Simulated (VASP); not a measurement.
# Al16CN15 (a cell with a defect) in VASP: further runs

The runs below take Al16CN15 (a cell with a defect) through relaxation of the atoms, with PBE.

All numbers are computed with VASP 6.6.1; they aren't measurements. Logs are shortened: lines on timing, memory, paths and dates and some standing lists are left out, and cuts for length are marked.

## (1) The cell of the first run

The cell holds a defect, 32 atoms: a = 6.260 Å, b = 6.260 Å, c = 10.035 Å, α = 90.00°, β = 90.00°, γ = 120.00°.

## (2) Relaxation of the atoms, PBE

File INCAR:

```
PREC     = Accurate       # precision mode
ENCUT    = 520            # plane-wave cutoff, eV
EDIFF    = 1E-6           # SCF threshold, eV
ISMEAR   = 0              # smearing method
SIGMA    = 0.01           # smearing width, eV
LREAL    = Auto         
LASPH    = T              # aspherical terms in the spheres
NELM     = 60             # most SCF steps
ALGO     = Normal         # electronic algorithm
ISIF     = 2              # what is computed and relaxed
LWAVE    = F              # write WAVECAR
LCHARG   = F              # write CHGCAR
GGA      = PE             # functional
IBRION   = 2              # ionic algorithm
NSW      = 100            # ionic steps
EDIFFG   = -0.03          # ionic threshold
NELECT   = 128.0
```

File KPOINTS:

```
Automatic mesh
0
Gamma
  1 1 1
  0.25 0.25 0.25
```

File POSCAR:

```
Al16CN15
1.0
    6.2595139100      0.0000000600      0.0000000000
   -3.1297570100      5.4208980300      0.0000000000
    0.0000000000      0.0000000000     10.0348065900
Al N C
16 15 1
Direct
    0.3333333300      0.1666666700      0.2496176900
    0.1666666700      0.3333333300      0.4996176900
    0.3333333300      0.1666666700      0.7496176900
    0.1666666700      0.3333333300      0.9996176900
    0.3333333300      0.6666666700      0.2496176900
    0.1666666700      0.8333333300      0.4996176900
    0.3333333300      0.6666666700      0.7496176900
    0.1666666700      0.8333333300      0.9996176900
    0.8333333300      0.1666666700      0.2496176900
    0.6666666700      0.3333333300      0.4996176900
    0.8333333300      0.1666666700      0.7496176900
    0.6666666700      0.3333333300      0.9996176900
    0.8333333300      0.6666666700      0.2496176900
    0.6666666700      0.8333333300      0.4996176900
    0.8333333300      0.6666666700      0.7496176900
    0.6666666700      0.8333333300      0.9996176900
    0.3333333300      0.1666666700      0.4403823100
    0.1666666700      0.3333333300      0.1903823100
    0.3333333300      0.1666666700      0.9403823100
    0.1666666700      0.3333333300      0.6903823100
    0.3333333300      0.6666666700      0.4403823100
    0.1666666700      0.8333333300      0.1903823100
    0.3333333300      0.6666666700      0.9403823100
    0.1666666700      0.8333333300      0.6903823100
    0.8333333300      0.1666666700      0.4403823100
    0.6666666700      0.3333333300      0.1903823100
    0.8333333300      0.1666666700      0.9403823100
    0.6666666700      0.3333333300      0.6903823100
    0.6666666700      0.8333333300      0.1903823100
    0.8333333300      0.6666666700      0.9403823100
    0.6666666700      0.8333333300      0.6903823100
    0.8333333300      0.6666666700      0.4403823100
```

Potentials or basis: VASP PAW PBE potentials, release 64 (Al, N, C).

On the command line:

```sh
> cat potpaw_PBE.64/Al/POTCAR potpaw_PBE.64/N/POTCAR potpaw_PBE.64/C/POTCAR > POTCAR
> mpirun -np 1 vasp_std > vasp.out
```

OUTCAR:

```text
PREC = Accurate
   ENCUT = 520
   EDIFF = 1E-6
   ISMEAR = 0
   LREAL = Auto
   LASPH = T
   NELM = 60
   ISIF = 2
   GGA = PE
   IBRION = 2
   NSW = 100
   EDIFFG = -0.03
   NELECT = 128.0

 ion  position               nearest neighbor table
   1  0.333  0.167  0.250-  18 1.90  26 1.90  22 1.90  17 1.91   2 3.09   4 3.09  10 3.09  12 3.09
                             6 3.09   8 3.09  13 3.13  13 3.13   9 3.13   9 3.13   5 3.13   5 3.13
   2  0.167  0.333  0.500-  17 1.90  25 1.90  21 1.90  20 1.91   1 3.09   3 3.09   9 3.09  11 3.09
                             5 3.09   7 3.09  14 3.13  14 3.13  10 3.13  10 3.13   6 3.13   6 3.13
   3  0.333  0.167  0.750-  20 1.90  28 1.90  24 1.90  19 1.91   2 3.09   4 3.09  10 3.09  12 3.09
                             6 3.09   8 3.09  15 3.13  15 3.13  11 3.13  11 3.13   7 3.13   7 3.13
   4  0.167  0.333  1.000-  19 1.90  27 1.90  23 1.90  18 1.91   1 3.09   3 3.09   9 3.09  11 3.09
                             5 3.09   7 3.09  16 3.13  16 3.13  12 3.13  12 3.13   8 3.13   8 3.13
   5  0.333  0.667  0.250-  22 1.90  29 1.90  18 1.90  21 1.91   6 3.09   8 3.09  14 3.09  16 3.09
                             2 3.09   4 3.09   9 3.13   9 3.13  13 3.13  13 3.13   1 3.13   1 3.13
   6  0.167  0.833  0.500-  21 1.90  32 1.90  17 1.90  24 1.91   5 3.09   7 3.09  13 3.09  15 3.09
                             1 3.09   3 3.09  10 3.13  10 3.13  14 3.13  14 3.13   2 3.13   2 3.13
   7  0.333  0.667  0.750-  24 1.90  31 1.90  20 1.90  23 1.91   6 3.09   8 3.09  14 3.09  16 3.09
                             2 3.09   4 3.09  11 3.13  11 3.13  15 3.13  15 3.13   3 3.13   3 3.13
   8  0.167  0.833  1.000-  23 1.90  30 1.90  19 1.90  22 1.91   5 3.09   7 3.09  13 3.09  15 3.09
                             1 3.09   3 3.09  12 3.13  12 3.13  16 3.13  16 3.13   4 3.13   4 3.13
   9  0.833  0.167  0.250-  26 1.90  18 1.90  29 1.90  25 1.91  10 3.09  12 3.09   2 3.09   4 3.09
[... 17 lines left out ...]
  19  0.333  0.167  0.940-   4 1.90  12 1.90   8 1.90   3 1.91
  20  0.167  0.333  0.690-   3 1.90  11 1.90   7 1.90   2 1.91
  21  0.333  0.667  0.440-   6 1.90  14 1.90   2 1.90   5 1.91
  22  0.167  0.833  0.190-   5 1.90  13 1.90   1 1.90   8 1.91
[... 8 lines left out ...]
  31  0.667  0.833  0.690-  15 1.90   7 1.90  11 1.90  14 1.91
  32  0.833  0.667  0.440-  14 1.90   6 1.90  10 1.90  13 1.91

  LATTYP: Found a hexagonal cell.
 ALAT       =     6.2595139100
 C/A-ratio  =     1.6031287308

  Lattice vectors:

 A1 = (   6.2595139100,   0.0000000600,   0.0000000000)
 A2 = (  -3.1297570100,   5.4208980300,   0.0000000000)
 A3 = (   0.0000000000,   0.0000000000,  10.0348065900)

Analysis of symmetry for initial positions (statically):
=====================================================================
 Subroutine PRICEL returns:
 Original cell was already a primitive cell.

 Routine SETGRP: Setting up the symmetry group for a
 hexagonal supercell.

 Subroutine GETGRP returns: Found  6 space group operations
 (whereof  2 operations were pure point group operations)
 out of a pool of 24 trial point group operations.

The static configuration has the point symmetry C_1h.
 The point group associated with its full space group is C_3v.

Analysis of symmetry for dynamics (positions and initial velocities):
=====================================================================
 Subroutine PRICEL returns:
 Original cell was already a primitive cell.

 Routine SETGRP: Setting up the symmetry group for a
 hexagonal supercell.

 Subroutine GETGRP returns: Found  6 space group operations
 (whereof  2 operations were pure point group operations)
 out of a pool of 24 trial point group operations.

The dynamic configuration has the point symmetry C_1h.
 The point group associated with its full space group is C_3v.

 Subroutine INISYM returns: Found  6 space group operations
 (whereof  2 operations are pure point group operations),
 and found     1 'primitive' translations

----------------------------------------------------------------------------------------

[... 43 lines left out ...]
     AMIX     =   0.40;   BMIX     =  1.00
     AMIX_MAG =   1.60;   BMIX_MAG =  1.00
  volume/ion in A,a.u.               =      10.64        71.81
  Fermi-wavevector in a.u.,A,eV,Ry     =   1.181511  2.232733 18.993310  1.395969
  Thomas-Fermi vector in A             =   2.317783
   LORBIT       =      0    0 simple, 1 ext, 2 COOP (PROOUT), +10 PAW based schemes
   GGA     = PE    functional components
   LHFCALC =     F    Hartree Fock is set to
   AEXX    =    0.0000 exact exchange contribution
   IVDW    =     0    specifies the selected vdW correction
   LEPSILON=     F    determine dielectric tensor
   LRPA    =     F    only Hartree local field effects (RPA)
 conjugate gradient relaxation of ions
 non-spin polarized calculation
 Gauss-broadening in eV      SIGMA  =   0.01
  energy-cutoff  :      520.00
  volume of cell :      340.50
 maximum number of plane-waves:      9148
 NGX is ok and might be reduce to    48
   NGX = 23   NGY = 23   NGZ = 37

--------------------------------------- Ionic step        1  -------------------------------------------

 number of electron     127.9999983 magnetization

 Free energy of the ion-electron system (eV)
  ---------------------------------------------------
  ext. energy  EPLUGINS =         0.00000000
  ---------------------------------------------------
  free energy    TOTEN  =      -230.57775853 eV

  energy without entropy =     -230.57775853  energy(sigma->0) =     -230.57775853

------------------------ aborting loop because EDIFF is reached ----------------------------------------

  FORCE on cell =-STRESS in cart. coord.  units (eV):
  Direction    XX          YY          ZZ          XY          YZ          ZX
  --------------------------------------------------------------------------------------
  -------------------------------------------------------------------------------------
  Total       11.1357235     11.1357235     18.8396644     -0.0000000     -0.0000000      0.0000000
  in kB       52.3972105     52.3972105     88.6467643     -0.0000000     -0.0000000      0.0000000
  external PRESSURE =      64.4803951 kB  Pullay stress =       0.0000000 kB
[... 179 lines left out ...]
  FREE ENERGIE OF THE ION-ELECTRON SYSTEM (eV)
  ---------------------------------------------------
  free  energy   TOTEN  =      -230.7420510116 eV

  energy  without entropy=     -230.7420510116  energy(sigma->0) =     -230.74205101

[... ionic steps 4 to 7 ...]

--------------------------------------- Ionic step        8  -------------------------------------------

 number of electron     127.9999995 magnetization

------------------------ aborting loop because EDIFF is reached ----------------------------------------
[... 127 lines left out ...]
--------------------------------------- Ionic step       10  -------------------------------------------

 number of electron     127.9999995 magnetization

 Free energy of the ion-electron system (eV)
  ---------------------------------------------------
  ext. energy  EPLUGINS =         0.00000000
  ---------------------------------------------------
  free energy    TOTEN  =      -230.76981588 eV

  energy without entropy =     -230.76981588  energy(sigma->0) =     -230.76981588

 E-fermi :   6.6569     XC(G=0): -10.8918

 val. band max:        6.5505419925   @ k =   0.2500   0.2500   0.2500
 cond. band min:      11.2458147498   @ k =   0.2500   0.2500   0.2500
 fundamental gap:      4.6952727572
 Fermi energy:         6.6569172394

 k-point     1 :       0.2500    0.2500    0.2500
  band No.  band energies     occupation
      1      -8.6387      2.00000
      2      -8.1449      2.00000
      3      -8.0510      2.00000
      4      -7.9619      2.00000
      5      -7.6419      2.00000
      6      -7.5425      2.00000
[... 68 lines left out ...]
     75      13.0196      0.00000
     76      13.0831      0.00000
 [bands above 76 left out]

------------------------ aborting loop because EDIFF is reached ----------------------------------------

  FORCE on cell =-STRESS in cart. coord.  units (eV):
  Direction    XX          YY          ZZ          XY          YZ          ZX
  --------------------------------------------------------------------------------------
  -------------------------------------------------------------------------------------
  Total       10.4962883     10.4962883     19.8384021     -0.0000000      0.0000000      0.0000000
  in kB       49.3884593     49.3884593     93.3461513     -0.0000000      0.0000000      0.0000000
  external PRESSURE =      64.0410233 kB  Pullay stress =       0.0000000 kB
[... 47 lines left out ...]
  FREE ENERGIE OF THE ION-ELECTRON SYSTEM (eV)
  ---------------------------------------------------
  free  energy   TOTEN  =      -230.7698158803 eV

  energy  without entropy=     -230.7698158803  energy(sigma->0) =     -230.76981588

 reached required accuracy - stopping structural energy minimisation
```

Wall time 5.1 min (1 thread of Intel Xeon Platinum 8488C (Sapphire Rapids), shared host); peak memory 0.46 GiB.

Results:

```
Free energy                  : -230.7698 eV
Energy gained by relaxing    : 6.0 meV/atom
Ionic steps                  : 10
Largest force after relaxing : 0.028 eV/Å
```

Forces in eV/Å, atoms in the order of the input:
```
Al   0.004 -0.002  0.000
Al   0.000  0.000 -0.017
Al   0.000  0.000  0.009
Al   0.000  0.000  0.028
Al   0.000  0.005  0.000
Al   0.020  0.011 -0.012
Al   0.000  0.000  0.009
Al   0.001  0.001  0.021
Al  -0.004 -0.002  0.000
Al   0.000 -0.023 -0.012
Al   0.000  0.000  0.009
Al   0.000 -0.002  0.021
Al   0.000  0.000 -0.002
Al  -0.020  0.011 -0.012
Al   0.000  0.000  0.002
Al  -0.001  0.001  0.021
N    0.007 -0.004 -0.004
N    0.000  0.000  0.000
N    0.002 -0.001 -0.010
N    0.000  0.000 -0.004
N    0.000  0.008 -0.004
N    0.001  0.001 -0.009
N    0.000  0.002 -0.010
N    0.004  0.002 -0.004
N   -0.007 -0.004 -0.004
N    0.000 -0.001 -0.009
N   -0.002 -0.001 -0.010
N    0.000 -0.005 -0.004
N   -0.001  0.001 -0.009
N    0.000  0.000 -0.005
N   -0.004  0.002 -0.004
C    0.000  0.000  0.022
```

The path:
| step | energy change (eV) | largest force (eV/Å) | pressure (GPa) |
| --- | --- | --- | --- |
| 1 | 0.0000 | 1.1715 | 6.45 |
| 2 | -0.0104 | 1.3217 | 6.71 |
| 3 | -0.1643 | 0.2021 | 6.48 |
| 4 | -0.1812 | 0.1586 | 6.47 |
| 5 | -0.1822 | 0.1811 | 6.46 |
| 6 | -0.1898 | 0.0925 | 6.42 |
| 7 | -0.1900 | 0.0828 | 6.41 |
| 8 | -0.1916 | 0.0697 | 6.41 |
| 9 | -0.1916 | 0.0694 | 6.41 |
| 10 | -0.1921 | 0.0277 | 6.40 |

Final structure:
```
Al N C
1.0
     6.25951    0.00000    0.00000
    -3.12976    5.42090    0.00000
     0.00000    0.00000   10.03481
Al N C
16 15 1
Direct
  0.33429 0.16571 0.25165
  0.16667 0.33333 0.49832
  0.33331 0.16669 0.75021
  0.16667 0.33333 0.00148
  0.33429 0.66858 0.25165
  0.16458 0.83229 0.50052
  0.33331 0.66662 0.75021
  0.16618 0.83309 0.99857
  0.83142 0.16571 0.25165
  0.66771 0.33542 0.50052
  0.83338 0.16669 0.75021
  0.66691 0.33382 0.99857
  0.83333 0.66667 0.25214
  0.66771 0.83229 0.50052
  0.83333 0.66667 0.74456
  0.66691 0.83309 0.99857
  0.33401 0.16599 0.44078
  0.16667 0.33333 0.19080
  0.33248 0.16752 0.93976
  0.16667 0.33333 0.68991
  0.33401 0.66802 0.44078
  0.16875 0.83437 0.18636
  0.33248 0.66495 0.93976
  0.17066 0.83533 0.69337
  0.83198 0.16599 0.44078
  0.66563 0.33125 0.18636
  0.83505 0.16752 0.93976
  0.66467 0.32934 0.69337
  0.66563 0.83437 0.18636
  0.83333 0.66667 0.93729
  0.66467 0.83533 0.69337
  0.83333 0.66667 0.44177
```

Levels at points of the mesh, in eV from the Fermi level:
| k point | band 60 | band 61 | band 62 | band 63 | band 64 | band 65 | band 66 | band 67 | band 68 | band 69 |
| --- | --- | --- | --- | --- | --- | --- | --- | --- | --- | --- |
| (0.25, 0.25, 0.25) | -1.48 | -1.27 | -0.58 | -0.15 | -0.11 | 4.59 | 5.23 | 5.34 | 5.38 | 5.57 |

Caveat: the k points lie up to 1.16 Å⁻¹ apart; the cell carries a net charge on a neutralising background, which shifts energy and pressure; the cell is charged against a uniform background, so pressure and absolute levels hang on convention.

## (3) Relaxation of the atoms, PBE

File INCAR:

```
SYSTEM = Al16CN15
ALGO     = Normal         ! electronic algorithm
EDIFF    = 1E-7           ! SCF threshold, eV
EDIFFG   = -0.03          ! ionic threshold
ENCUT    = 520            ! plane-wave cutoff, eV
GGA      = PE             ! functional
IBRION   = 2              ! ionic algorithm
ISIF     = 2              ! what is computed and relaxed
ISMEAR   = 0              ! smearing method
LASPH    = .True.         ! aspherical terms in the spheres
LCHARG   = .False.        ! write CHGCAR
LREAL    = Auto         
LWAVE    = .False.        ! write WAVECAR
NELECT   = 126.0        
NELM     = 80             ! most SCF steps
NSW      = 100            ! ionic steps
PREC     = Accurate       ! precision mode
SIGMA    = 0.01           ! smearing width, eV
```

KPOINTS is that of step 2.

POSCAR is that of step 2.

Potentials or basis: VASP PAW PBE potentials, release 64 (Al, N, C).

On the command line:

```sh
> cat potpaw_PBE.64/Al/POTCAR potpaw_PBE.64/N/POTCAR potpaw_PBE.64/C/POTCAR > POTCAR
> mpirun -np 1 vasp_std > vasp.out
```

It took 6.4 min on 1 thread of Intel Xeon Platinum 8488C (Sapphire Rapids), shared host; peak memory 0.48 GiB.

It converged, with:

- Free energy: -243.2306 eV
- Energy gained by relaxing: 10.5 meV/atom
- Ionic steps: 12
- Largest force after relaxing: 0.028 eV/Å

Forces on the atoms (eV/Å):
```
Al  -0.003  0.002 -0.011
Al   0.000  0.000  0.000
Al  -0.013  0.008  0.008
Al   0.000  0.000 -0.022
Al   0.000 -0.003 -0.011
Al  -0.010 -0.006 -0.012
Al   0.000 -0.015  0.008
Al  -0.006 -0.003 -0.007
Al   0.003  0.002 -0.011
Al   0.000  0.012 -0.012
Al   0.013  0.008  0.008
Al   0.000  0.006 -0.007
Al   0.000  0.000 -0.014
Al   0.010 -0.006 -0.012
Al   0.000  0.000  0.021
Al   0.006 -0.003 -0.007
N    0.015 -0.008  0.016
N    0.000  0.000 -0.013
N   -0.005  0.003 -0.008
N    0.000  0.000 -0.009
N    0.000  0.017  0.016
N    0.010  0.006  0.007
N    0.000 -0.006 -0.008
N    0.009  0.005  0.004
N   -0.015 -0.008  0.016
N    0.000 -0.012  0.007
N    0.005  0.003 -0.008
N    0.000 -0.010  0.004
N   -0.010  0.006  0.007
N    0.000  0.000  0.021
N   -0.009  0.005  0.004
C    0.000  0.000  0.028
```

The path:
| step | energy change (eV) | largest force (eV/Å) | pressure (GPa) |
| --- | --- | --- | --- |
| 1 | 0.0000 | 1.6913 | -2.82 |
| 2 | -0.2656 | 0.6893 | -2.86 |
| 3 | -0.2658 | 0.6945 | -2.86 |
| 4 | -0.3061 | 0.3438 | -2.80 |
| 5 | -0.3073 | 0.2756 | -2.78 |
| 6 | -0.3250 | 0.1985 | -2.69 |
| 7 | -0.3260 | 0.1840 | -2.66 |
| 8 | -0.3334 | 0.0950 | -2.58 |
| 9 | -0.3337 | 0.0940 | -2.56 |
| 10 | -0.3353 | 0.1092 | -2.53 |
| 11 | -0.3356 | 0.0557 | -2.54 |
| 12 | -0.3361 | 0.0285 | -2.53 |

Final structure:
```yaml
crystal:
  lattice:
    - [6.25951, 0.00000, 0.00000]
    - [-3.12976, 5.42090, 0.00000]
    - [0.00000, 0.00000, 10.03481]
  atoms:
    - { symbol: Al, position: [0.33194, 0.16806, 0.25183] }
    - { symbol: Al, position: [0.16667, 0.33333, 0.50007] }
    - { symbol: Al, position: [0.33167, 0.16833, 0.74970] }
    - { symbol: Al, position: [0.16667, 0.33333, 0.00078] }
    - { symbol: Al, position: [0.33194, 0.66388, 0.25183] }
    - { symbol: Al, position: [0.18139, 0.84070, 0.49924] }
    - { symbol: Al, position: [0.33167, 0.66335, 0.74970] }
    - { symbol: Al, position: [0.16814, 0.83407, 0.99761] }
    - { symbol: Al, position: [0.83612, 0.16806, 0.25183] }
    - { symbol: Al, position: [0.65930, 0.31861, 0.49924] }
    - { symbol: Al, position: [0.83665, 0.16833, 0.74970] }
    - { symbol: Al, position: [0.66593, 0.33186, 0.99761] }
    - { symbol: Al, position: [0.83333, 0.66667, 0.23216] }
    - { symbol: Al, position: [0.65930, 0.84070, 0.49924] }
    - { symbol: Al, position: [0.83333, 0.66667, 0.74933] }
    - { symbol: Al, position: [0.66593, 0.83407, 0.99761] }
    - { symbol: N, position: [0.33295, 0.16705, 0.43965] }
    - { symbol: N, position: [0.16667, 0.33333, 0.19016] }
    - { symbol: N, position: [0.33318, 0.16682, 0.93998] }
    - { symbol: N, position: [0.16667, 0.33333, 0.68984] }
    - { symbol: N, position: [0.33295, 0.66590, 0.43965] }
    - { symbol: N, position: [0.16870, 0.83435, 0.19069] }
    - { symbol: N, position: [0.33318, 0.66637, 0.93998] }
    - { symbol: N, position: [0.16695, 0.83347, 0.69112] }
    - { symbol: N, position: [0.83410, 0.16705, 0.43965] }
    - { symbol: N, position: [0.66565, 0.33130, 0.19069] }
    - { symbol: N, position: [0.83363, 0.16682, 0.93998] }
    - { symbol: N, position: [0.66653, 0.33305, 0.69112] }
    - { symbol: N, position: [0.66565, 0.83435, 0.19069] }
    - { symbol: N, position: [0.83333, 0.66667, 0.94106] }
    - { symbol: N, position: [0.66653, 0.83347, 0.69112] }
    - { symbol: C, position: [0.83333, 0.66667, 0.45712] }
```

Levels at points of the mesh, in eV from the Fermi level:
```tsv
k point	band 60	band 61	band 62	band 63	band 64	band 65	band 66	band 67
(0.25, 0.25, 0.25)	-0.92	-0.72	-0.46	-0.11	0.07	5.28	5.75	5.97
```

Caveat: the k points lie up to 1.16 Å⁻¹ apart; the cell carries a net charge on a neutralising background, which shifts energy and pressure; the cell is charged against a uniform background, so pressure and absolute levels hang on convention.
